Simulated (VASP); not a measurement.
# Cs2Se: band edges, masses and strain, part 3 of 11

The runs below take Cs2Se at its given cell and follow the band edges through several levels. The start is a computed cell from the Materials Project.

VASP 6.6.1, plane waves and PAW; the level of theory is named at each step.

So far, least gap on mesh and path (eV): step 3 (bands on a dense mesh) 1.07.

## (5) Bands with spin-orbit coupling

This step: LDA, spin-orbit coupling; plane waves and PAW (Cs_sv, Se) (VASP 6.6.1).

Spin-orbit coupling can split and shift the band edges, more so for heavy elements, so the bands are solved again with spinors.

Contents of INCAR:

```
SYSTEM = Cs2Se
PREC = Accurate
ENCUT = 400
EDIFF = 1E-06
NELM = 100
ISMEAR = 0
SIGMA = 0.02
LREAL = .FALSE.
ALGO = Normal
GGA = CA
LNONCOLLINEAR = .TRUE.
MAGMOM = 0 0 0 0 0 0 0 0 0
NBANDS = 36
GGA_COMPAT = .FALSE.
LASPH = .TRUE.
LSORBIT = .TRUE.
LORBIT = 11
LWAVE = .FALSE.
LCHARG = .FALSE.
KPAR = 4
ISIF = 2
```

Contents of POSCAR:

```
Cs2Se
1.0
    5.5050069140      0.0000000000      0.0000000000
   -2.7525034570      4.7674758360      0.0000000000
    0.0000000000      0.0000000000      6.6264140000
Cs Se
2 1
Direct
    0.6666666670      0.3333333330      0.7857068537
    0.3333333330      0.6666666670      0.2142931463
    0.0000000000      0.0000000000      0.0000000000
```

Contents of KPOINTS:

```
Automatic mesh
0
Gamma
6 6 4
0 0 0
```

Contents of KPOINTS_OPT:

```
Line mode
16
Line-mode
Reciprocal
  0.00000000   0.00000000   0.00000000 GAMMA
  0.50000000   0.00000000   0.00000000 M

  0.50000000   0.00000000   0.00000000 M
  0.33333333   0.33333333   0.00000000 K

  0.33333333   0.33333333   0.00000000 K
  0.00000000   0.00000000   0.00000000 GAMMA

  0.00000000   0.00000000   0.00000000 GAMMA
  0.00000000   0.00000000   0.50000000 A

  0.00000000   0.00000000   0.50000000 A
  0.50000000   0.00000000   0.50000000 L

  0.50000000   0.00000000   0.50000000 L
  0.33333333   0.33333333   0.50000000 H

  0.33333333   0.33333333   0.50000000 H
  0.00000000   0.00000000   0.50000000 A

  0.50000000   0.00000000   0.50000000 L
  0.50000000   0.00000000   0.00000000 M

  0.33333333   0.33333333   0.00000000 K
  0.33333333   0.33333333   0.50000000 H
```

The projector-augmented-wave data sets are Cs_sv and Se (LDA family, release 64).

Started as:

```sh
> mpirun -np 4 vasp_ncl
```

The log of the run:

```text
[... set-up lines as in an earlier step ...]
 entering main loop
       N       E                     dE             d eps       ncg     rms          rms(c)
DAV:   1     0.151079325332E+03    0.15108E+03   -0.76297E+03  1728   0.856E+02
DAV:   2     0.584510112571E+01   -0.14523E+03   -0.13870E+03  2316   0.177E+02
DAV:   3    -0.110544614347E+02   -0.16900E+02   -0.16839E+02  2216   0.661E+01
DAV:   4    -0.113455057615E+02   -0.29104E+00   -0.29080E+00  2084   0.104E+01
DAV:   5    -0.113492995539E+02   -0.37938E-02   -0.37924E-02  2176   0.114E+00    0.378E+00
DAV:   6    -0.971171923569E+01    0.16376E+01   -0.27348E+00  1900   0.595E+00    0.197E+00
DAV:   7    -0.945049248198E+01    0.26123E+00   -0.10704E+00  2144   0.388E+00    0.117E+00
DAV:   8    -0.942806755982E+01    0.22425E-01   -0.12753E-01  2140   0.152E+00    0.713E-01
DAV:   9    -0.941680024112E+01    0.11267E-01   -0.24556E-02  1940   0.836E-01    0.325E-01
DAV:  10    -0.941804443228E+01   -0.12442E-02   -0.38204E-02  2128   0.695E-01    0.242E-01
DAV:  11    -0.941898057194E+01   -0.93614E-03   -0.24610E-02  1924   0.702E-01    0.178E-01
DAV:  12    -0.941704585946E+01    0.19347E-02   -0.38260E-03  1856   0.315E-01    0.461E-02
DAV:  13    -0.941701643354E+01    0.29426E-04   -0.10429E-03  1968   0.104E-01    0.229E-02
DAV:  14    -0.941703026357E+01   -0.13830E-04   -0.46580E-05  1908   0.346E-02    0.774E-03
DAV:  15    -0.941703141847E+01   -0.11549E-05   -0.14244E-05  2208   0.152E-02    0.524E-03
DAV:  16    -0.941703047503E+01    0.94345E-06   -0.12764E-06  1532   0.651E-03
   1 F= -.94170305E+01 E0= -.94170305E+01  d E =-.762262E-31  mag=    -0.0000    -0.0000     0.0000
 Start KPOINTS_OPT (optional k-point list driver)
k-point batch [1-24\144]
       N       E                     dE             ncg
DAV:   1    -0.124742543339E+04   -0.76823E+04     1728
DAV:   2    -0.459812947854E+04   -0.33507E+04     2284
DAV:   3    -0.500643396672E+04   -0.40830E+03     2188
DAV:   4    -0.501412762841E+04   -0.76937E+01     2120
DAV:   5    -0.501424383721E+04   -0.11621E+00     2152
DAV:   6    -0.501424739016E+04   -0.35530E-02     2132
DAV:   7    -0.501424754698E+04   -0.15682E-03     2104
DAV:   8    -0.501424755502E+04   -0.80362E-05     1748
DAV:   9    -0.501424755540E+04   -0.37846E-06     1444
[...]
k-point batch [121-144\144]
       N       E                     dE             ncg
DAV:   1    -0.134982104839E+04   -0.13096E+05     1728
DAV:   2    -0.461469279413E+04   -0.32649E+04     2280
DAV:   3    -0.499712448897E+04   -0.38243E+03     2176
DAV:   4    -0.500402785089E+04   -0.69034E+01     2056
DAV:   5    -0.500413762227E+04   -0.10977E+00     2168
DAV:   6    -0.500414121780E+04   -0.35955E-02     2160
DAV:   7    -0.500414138435E+04   -0.16655E-03     2148
DAV:   8    -0.500414139320E+04   -0.88510E-05     1760
DAV:   9    -0.500414139362E+04   -0.42161E-06     1524
```

It took 4.1 min on 4 MPI ranks of Intel Xeon Platinum 8488C (Sapphire Rapids), shared host; peak memory 2.2 GiB; 15 min of CPU time.

Parts of OUTCAR (step 5):

```text
   k-points           NKPTS =     24   k-points in BZ     NKDIM =     24   number of bands    NBANDS=     36

   NELECT =      24.0000    total number of electrons

 E-fermi :   0.1761

 k-point     1 :       0.0000    0.0000    0.0000
  band No.  band energies     occupation
    ...
     20      -0.7044      1.00000
     21      -0.4639      1.00000
     22      -0.4639      1.00000
     23      -0.3496      1.00000
     24      -0.3496      1.00000
     25       1.0498      0.00000
     26       1.0498      0.00000
     27       3.7172      0.00000
     28       3.7172      0.00000
     29       4.1988      0.00000
    ...

  Total       -0.8962277     -0.8962277     -0.3718401     -0.0000000     -0.0000000      0.0000000
  in kB       -8.2566526     -8.2566526     -3.4256407     -0.0000000     -0.0000000      0.0000000
  external PRESSURE =      -6.6463153 kB  Pullay stress =       0.0000000 kB

 POSITION                                       TOTAL-FORCE (eV/Angst)
 -----------------------------------------------------------------------------------
      2.75250      1.58916      5.20642         0.000000     -0.000000     -0.003431
     -0.00000      3.17832      1.42000        -0.000000      0.000000      0.003431
      0.00000      0.00000      0.00000         0.000000      0.000000      0.000000
 -----------------------------------------------------------------------------------
    total drift:                               -0.000000      0.000000     -0.000000

  FREE ENERGIE OF THE ION-ELECTRON SYSTEM (eV)
  ---------------------------------------------------
  free  energy   TOTEN  =        -9.4170304750 eV

  energy  without entropy=       -9.4170304750  energy(sigma->0) =       -9.41703048

 Spin-Orbit-Coupling matrix elements
 Ion:    1  E_soc:     -0.3009486
 Ion:    2  E_soc:     -0.3009486
 Ion:    3  E_soc:     -0.0445456

 magnetization (x)
# of ion       s       p       d       tot
------------------------------------------
    1        0.000  -0.000   0.000  -0.000
    2        0.000  -0.000   0.000  -0.000
    3        0.000   0.000   0.000   0.000
--------------------------------------------------
tot          0.000  -0.000   0.000  -0.000

 magnetization (y)
# of ion       s       p       d       tot
------------------------------------------
    1        0.000   0.000   0.000   0.000
    2        0.000   0.000   0.000   0.000
    3        0.000   0.000  -0.000  -0.000
--------------------------------------------------
tot          0.000   0.000  -0.000   0.000

 magnetization (z)
# of ion       s       p       d       tot
------------------------------------------
    1        0.000   0.000   0.000   0.000
    2        0.000   0.000   0.000   0.000
    3        0.000   0.000  -0.000  -0.000
--------------------------------------------------
tot          0.000   0.000  -0.000  -0.000

[... 7 parts as in an earlier step ...]

[... 9 further parts left out ...]
```

LASPH is switched on together with spin-orbit coupling, so the change from the scalar run holds both.

Numbers from this step:

```yaml
electronic_steps: 16
bands: 36
free_energy_toten: -9.417 eV
fermi_energy: 0.1761 eV
pressure: -0.6646 GPa
least_gap_on_mesh_and_path: 1.033 eV
least_direct_gap_on_mesh_and_path: 1.399 eV
```

The spin moment in the PAW sphere vanishes on all atoms.

On-site spin-orbit energy by atom:

| atom | on-site spin-orbit energy (eV) |
| --- | --- |
| Cs1 | -0.301 |
| Cs2 | -0.301 |
| Se3 | -0.045 |

The electronic bands at the labelled points (eV, zero at the valence-band top; v1 is the highest filled band, c1 the lowest empty one):

| point | v4 | v3 | v2 | v1 | c1 | c2 | c3 | c4 |
| --- | --- | --- | --- | --- | --- | --- | --- | --- |
| Γ | -0.48 | -0.48 | -0.37 | -0.37 | 1.03 | 1.03 | 3.70 | 3.70 |
| 0.53 of the way | -0.36 | -0.36 | -0.23 | -0.23 | 1.95 | 1.95 | 2.88 | 2.88 |
| M | -0.21 | -0.21 | 0.00 | 0.00 | 2.55 | 2.55 | 2.75 | 2.75 |
| 0.53 of the way | -0.23 | -0.23 | -0.02 | -0.02 | 2.55 | 2.55 | 2.64 | 2.64 |
| K | -0.24 | -0.24 | -0.05 | -0.05 | 2.54 | 2.54 | 2.58 | 2.58 |
| 0.47 of the way | -0.39 | -0.39 | -0.15 | -0.15 | 2.11 | 2.11 | 2.81 | 2.81 |
| Γ | -0.48 | -0.48 | -0.37 | -0.37 | 1.03 | 1.03 | 3.70 | 3.70 |
| 0.47 of the way | -0.54 | -0.54 | -0.39 | -0.39 | 1.49 | 1.49 | 3.81 | 3.81 |
| A | -0.58 | -0.58 | -0.41 | -0.41 | 2.61 | 2.61 | 3.05 | 3.05 |
| 0.53 of the way | -0.37 | -0.37 | -0.27 | -0.27 | 2.57 | 2.57 | 3.28 | 3.28 |
| L | -0.19 | -0.19 | -0.06 | -0.06 | 2.71 | 2.71 | 3.17 | 3.17 |
| 0.53 of the way | -0.25 | -0.25 | -0.11 | -0.11 | 2.93 | 2.93 | 3.24 | 3.24 |
| H | -0.28 | -0.28 | -0.18 | -0.18 | 3.17 | 3.17 | 3.24 | 3.24 |
| 0.47 of the way | -0.42 | -0.42 | -0.20 | -0.20 | 2.63 | 2.63 | 3.35 | 3.35 |
| A | -0.58 | -0.58 | -0.41 | -0.41 | 2.61 | 2.61 | 3.05 | 3.05 |
| jump to L | -0.19 | -0.19 | -0.06 | -0.06 | 2.71 | 2.71 | 3.17 | 3.17 |
| 0.53 of the way | -0.20 | -0.20 | -0.03 | -0.03 | 2.68 | 2.68 | 2.84 | 2.84 |
| M | -0.21 | -0.21 | 0.00 | 0.00 | 2.55 | 2.55 | 2.75 | 2.75 |
| jump to K | -0.24 | -0.24 | -0.05 | -0.05 | 2.54 | 2.54 | 2.58 | 2.58 |
| 0.53 of the way | -0.26 | -0.26 | -0.12 | -0.12 | 2.82 | 2.82 | 2.87 | 2.87 |
| H | -0.28 | -0.28 | -0.18 | -0.18 | 3.17 | 3.17 | 3.24 | 3.24 |

Of the projections kept (Cs, Se), the largest for each band there; the rest of the weight can lie on other orbitals:

| point | v4 | v3 | v2 | v1 | c1 | c2 | c3 | c4 |
| --- | --- | --- | --- | --- | --- | --- | --- | --- |
| Γ | Se 0.90 | Se 0.90 | Se 0.87 | Se 0.87 | Cs 0.69 | Cs 0.69 | Se 0.53 | Se 0.53 |
| M | Se 0.86 | Se 0.86 | Se 0.89 | Se 0.89 | Cs 0.97 | Cs 0.97 | Cs 0.61 | Cs 0.61 |
| K | Se 0.85 | Se 0.85 | Se 0.91 | Se 0.91 | Cs 0.86 | Cs 0.86 | Cs 0.89 | Cs 0.89 |
| Γ | Se 0.90 | Se 0.90 | Se 0.87 | Se 0.87 | Cs 0.69 | Cs 0.69 | Se 0.53 | Se 0.53 |
| A | Se 0.89 | Se 0.89 | Se 0.88 | Se 0.88 | Se 0.54 | Se 0.54 | Cs 0.63 | Cs 0.63 |
| L | Se 0.86 | Se 0.86 | Se 0.87 | Se 0.87 | Cs 0.93 | Cs 0.93 | Cs 0.74 | Cs 0.74 |

## (6) Effective masses with spin-orbit coupling

The masses are taken again with the coupling, at the edges of the step before.

Changes to INCAR since step 5:

```diff
@@ -3,3 +3,3 @@
 ENCUT = 400
-EDIFF = 1E-06
+EDIFF = 1E-08
 NELM = 100
@@ -20,2 +20 @@
 KPAR = 4
-ISIF = 2
```

POSCAR is that of step 5.

KPOINTS is that of step 5.

Contents of KPOINTS_OPT:

```
points round the band edges
26
Reciprocal
  0.5000000000  -0.0000000000   0.0000000000 1
  0.0000000000   0.0000000000   0.0000000000 1
  0.4929908075   0.0035045962   0.0000000000 1
  0.5070091925  -0.0035045962   0.0000000000 1
  0.5000000000  -0.0060701388   0.0000000000 1
  0.5000000000   0.0060701388   0.0000000000 1
  0.5000000000   0.0000000000  -0.0084370123 1
  0.5000000000   0.0000000000   0.0084370123 1
  0.4737155281   0.0131422359   0.0000000000 1
  0.5262844719  -0.0131422359   0.0000000000 1
  0.5000000000  -0.0227630204   0.0000000000 1
  0.5000000000   0.0227630204   0.0000000000 1
  0.5000000000   0.0000000000  -0.0316387963 1
  0.5000000000   0.0000000000   0.0316387963 1
 -0.0070091925   0.0035045962   0.0000000000 1
  0.0070091925  -0.0035045962   0.0000000000 1
  0.0000000000  -0.0060701388   0.0000000000 1
  0.0000000000   0.0060701388   0.0000000000 1
  0.0000000000   0.0000000000  -0.0084370123 1
  0.0000000000   0.0000000000   0.0084370123 1
 -0.0262844719   0.0131422359   0.0000000000 1
  0.0262844719  -0.0131422359   0.0000000000 1
  0.0000000000  -0.0227630204   0.0000000000 1
  0.0000000000   0.0227630204   0.0000000000 1
  0.0000000000   0.0000000000  -0.0316387963 1
  0.0000000000   0.0000000000   0.0316387963 1
```

Started as:

```sh
> mpirun -np 4 vasp_ncl
```

The log of the run:

```text
[... set-up lines as in an earlier step ...]
 entering main loop
       N       E                     dE             d eps       ncg     rms          rms(c)
[... 14 cycles as in an earlier step ...]
DAV:  15    -0.941703141849E+01   -0.11549E-05   -0.14245E-05  2216   0.152E-02    0.524E-03
DAV:  16    -0.941703047712E+01    0.94137E-06   -0.12962E-06  1896   0.651E-03    0.428E-03
DAV:  17    -0.941702938859E+01    0.10885E-05   -0.43410E-06  2040   0.854E-03    0.965E-04
DAV:  18    -0.941702943339E+01   -0.44802E-07   -0.47231E-07  1884   0.317E-03    0.112E-03
DAV:  19    -0.941702944235E+01   -0.89603E-08   -0.45015E-08  1836   0.896E-04
   1 F= -.94170294E+01 E0= -.94170294E+01  d E =-.278692E-31  mag=     0.0000    -0.0000    -0.0000
 Start KPOINTS_OPT (optional k-point list driver)
k-point batch [1-24\26]
       N       E                     dE             ncg
DAV:   1    -0.122663610879E+04   -0.70201E+04     1728
DAV:   2    -0.459428170734E+04   -0.33676E+04     2256
DAV:   3    -0.500760699719E+04   -0.41333E+03     2156
DAV:   4    -0.501548508059E+04   -0.78781E+01     2160
DAV:   5    -0.501560457596E+04   -0.11950E+00     2152
DAV:   6    -0.501560767018E+04   -0.30942E-02     2152
DAV:   7    -0.501560780154E+04   -0.13137E-03     2136
DAV:   8    -0.501560780817E+04   -0.66232E-05     2160
DAV:   9    -0.501560780853E+04   -0.36255E-06     1732
DAV:  10    -0.501560780855E+04   -0.19120E-07     1744
DAV:  11    -0.501560780855E+04   -0.74397E-09     1372
k-point batch [25-26\26]
       N       E                     dE             ncg
DAV:   1     0.536849449968E+04   -0.12629E+03      144
DAV:   2     0.508555601223E+04   -0.28294E+03      204
DAV:   3     0.505306200797E+04   -0.32494E+02      164
DAV:   4     0.505247313779E+04   -0.58887E+00      192
DAV:   5     0.505246440116E+04   -0.87366E-02      176
DAV:   6     0.505246415015E+04   -0.25101E-03      184
DAV:   7     0.505246414000E+04   -0.10146E-04      168
DAV:   8     0.505246413953E+04   -0.47595E-06      184
DAV:   9     0.505246413950E+04   -0.23548E-07      144
DAV:  10     0.505246413950E+04   -0.15216E-08      152
```

The job ended after 2.3 min (4 MPI ranks; peak memory 2.2 GiB; 8.7 min of CPU time).

OUTCAR, selected parts (step 6):

```text
   NELECT =      24.0000    total number of electrons

 E-fermi :   0.1763

 k-point     1 :       0.0000    0.0000    0.0000
  band No.  band energies     occupation
    ...
     20      -0.7055      1.00000
     21      -0.4649      1.00000
     22      -0.4649      1.00000
     23      -0.3506      1.00000
     24      -0.3506      1.00000
     25       1.0499      0.00000
     26       1.0499      0.00000
     27       3.7170      0.00000
     28       3.7170      0.00000
     29       4.1989      0.00000
    ...

  Total       -0.8917996     -0.8917996     -0.3609603      0.0000000      0.0000000     -0.0000000
  in kB       -8.2158577     -8.2158577     -3.3254094      0.0000000      0.0000000     -0.0000000
  external PRESSURE =      -6.5857082 kB  Pullay stress =       0.0000000 kB

 POSITION                                       TOTAL-FORCE (eV/Angst)
 -----------------------------------------------------------------------------------
      2.75250      1.58916      5.20642        -0.000000     -0.000000     -0.002903
     -0.00000      3.17832      1.42000        -0.000000      0.000000      0.002903
      0.00000      0.00000      0.00000         0.000000      0.000000      0.000000
 -----------------------------------------------------------------------------------
    total drift:                               -0.000000      0.000000     -0.000000

  FREE ENERGIE OF THE ION-ELECTRON SYSTEM (eV)
  ---------------------------------------------------
  free  energy   TOTEN  =        -9.4170294424 eV

  energy  without entropy=       -9.4170294424  energy(sigma->0) =       -9.41702944

 Spin-Orbit-Coupling matrix elements
 Ion:    1  E_soc:     -0.3009488
 Ion:    2  E_soc:     -0.3009488
 Ion:    3  E_soc:     -0.0445470

 magnetization (x)
# of ion       s       p       d       tot
------------------------------------------
    1        0.000   0.000  -0.000  -0.000
    2        0.000   0.000  -0.000   0.000
    3        0.000  -0.000  -0.000  -0.000
--------------------------------------------------
tot          0.000   0.000  -0.000  -0.000

 magnetization (y)
# of ion       s       p       d       tot
------------------------------------------
    1       -0.000   0.000   0.000   0.000
    2       -0.000   0.000   0.000   0.000
    3       -0.000   0.000   0.000  -0.000
--------------------------------------------------
tot         -0.000   0.000   0.000   0.000

 magnetization (z)
# of ion       s       p       d       tot
------------------------------------------
    1        0.000   0.000   0.000   0.000
    2        0.000   0.000   0.000   0.000
    3       -0.000   0.000   0.000  -0.000
--------------------------------------------------
tot         -0.000   0.000   0.000  -0.000

[... 8 parts as in an earlier step ...]

[... 9 further parts left out ...]
```

Numbers from this step:

| Quantity | Value |
| --- | --- |
| electronic steps | 19 |
| Fermi energy | 0.1763 eV |
| pressure | -0.6586 GPa |

The spin moment in the PAW sphere vanishes on all atoms.

On-site spin-orbit energy by atom:

| atom | on-site spin-orbit energy (eV) |
| --- | --- |
| Cs1 | -0.301 |
| Cs2 | -0.301 |
| Se3 | -0.045 |

Central differences; holes have negative curvature. Effective masses along the Cartesian axes:

| edge | band from the gap | direction | step (Å⁻¹) | mass (electron masses) |
| --- | --- | --- | --- | --- |
| VBM | -1 | x | 0.008 | -1.445 |
| VBM | -2 | x | 0.008 | -1.445 |
| VBM | -1 | y | 0.008 | -3.055 |
| VBM | -2 | y | 0.008 | -3.055 |
| VBM | -1 | z | 0.008 | -4.355 |
| VBM | -2 | z | 0.008 | -4.355 |
| VBM | -1 | x | 0.03 | -1.451 |
| VBM | -2 | x | 0.03 | -1.451 |
| VBM | -1 | y | 0.03 | -3.079 |
| VBM | -2 | y | 0.03 | -3.079 |
| VBM | -1 | z | 0.03 | -4.259 |
| VBM | -2 | z | 0.03 | -4.259 |
| CBM | 1 | x | 0.008 | 0.3237 |
| CBM | 2 | x | 0.008 | 0.3237 |
| CBM | 1 | y | 0.008 | 0.3237 |
| CBM | 2 | y | 0.008 | 0.3237 |
| CBM | 1 | z | 0.008 | 0.3722 |
| CBM | 2 | z | 0.008 | 0.3722 |
| CBM | 1 | x | 0.03 | 0.3254 |
| CBM | 2 | x | 0.03 | 0.3254 |
| CBM | 1 | y | 0.03 | 0.3254 |
| CBM | 2 | y | 0.03 | 0.3254 |
| CBM | 1 | z | 0.03 | 0.3731 |
| CBM | 2 | z | 0.03 | 0.3731 |

[end of part 3 of 11]

[Lines on the potential files, build, host, timing and source positions are cut from VASP's logs without a mark.]

[Logs are printed without paths, hosts, clocks, repeated set-up lines and the standing remarks that a program may print on its own settings, such as how far it seeks lower states.]

[Hosts, paths, dates, database ids (printed as entryN), source tags and the programs' standing remarks are cut or masked in the printed files.]

[In band tables of VASP the shares of atoms and orbitals are scaled to a sum of 1 inside the atoms' spheres.]
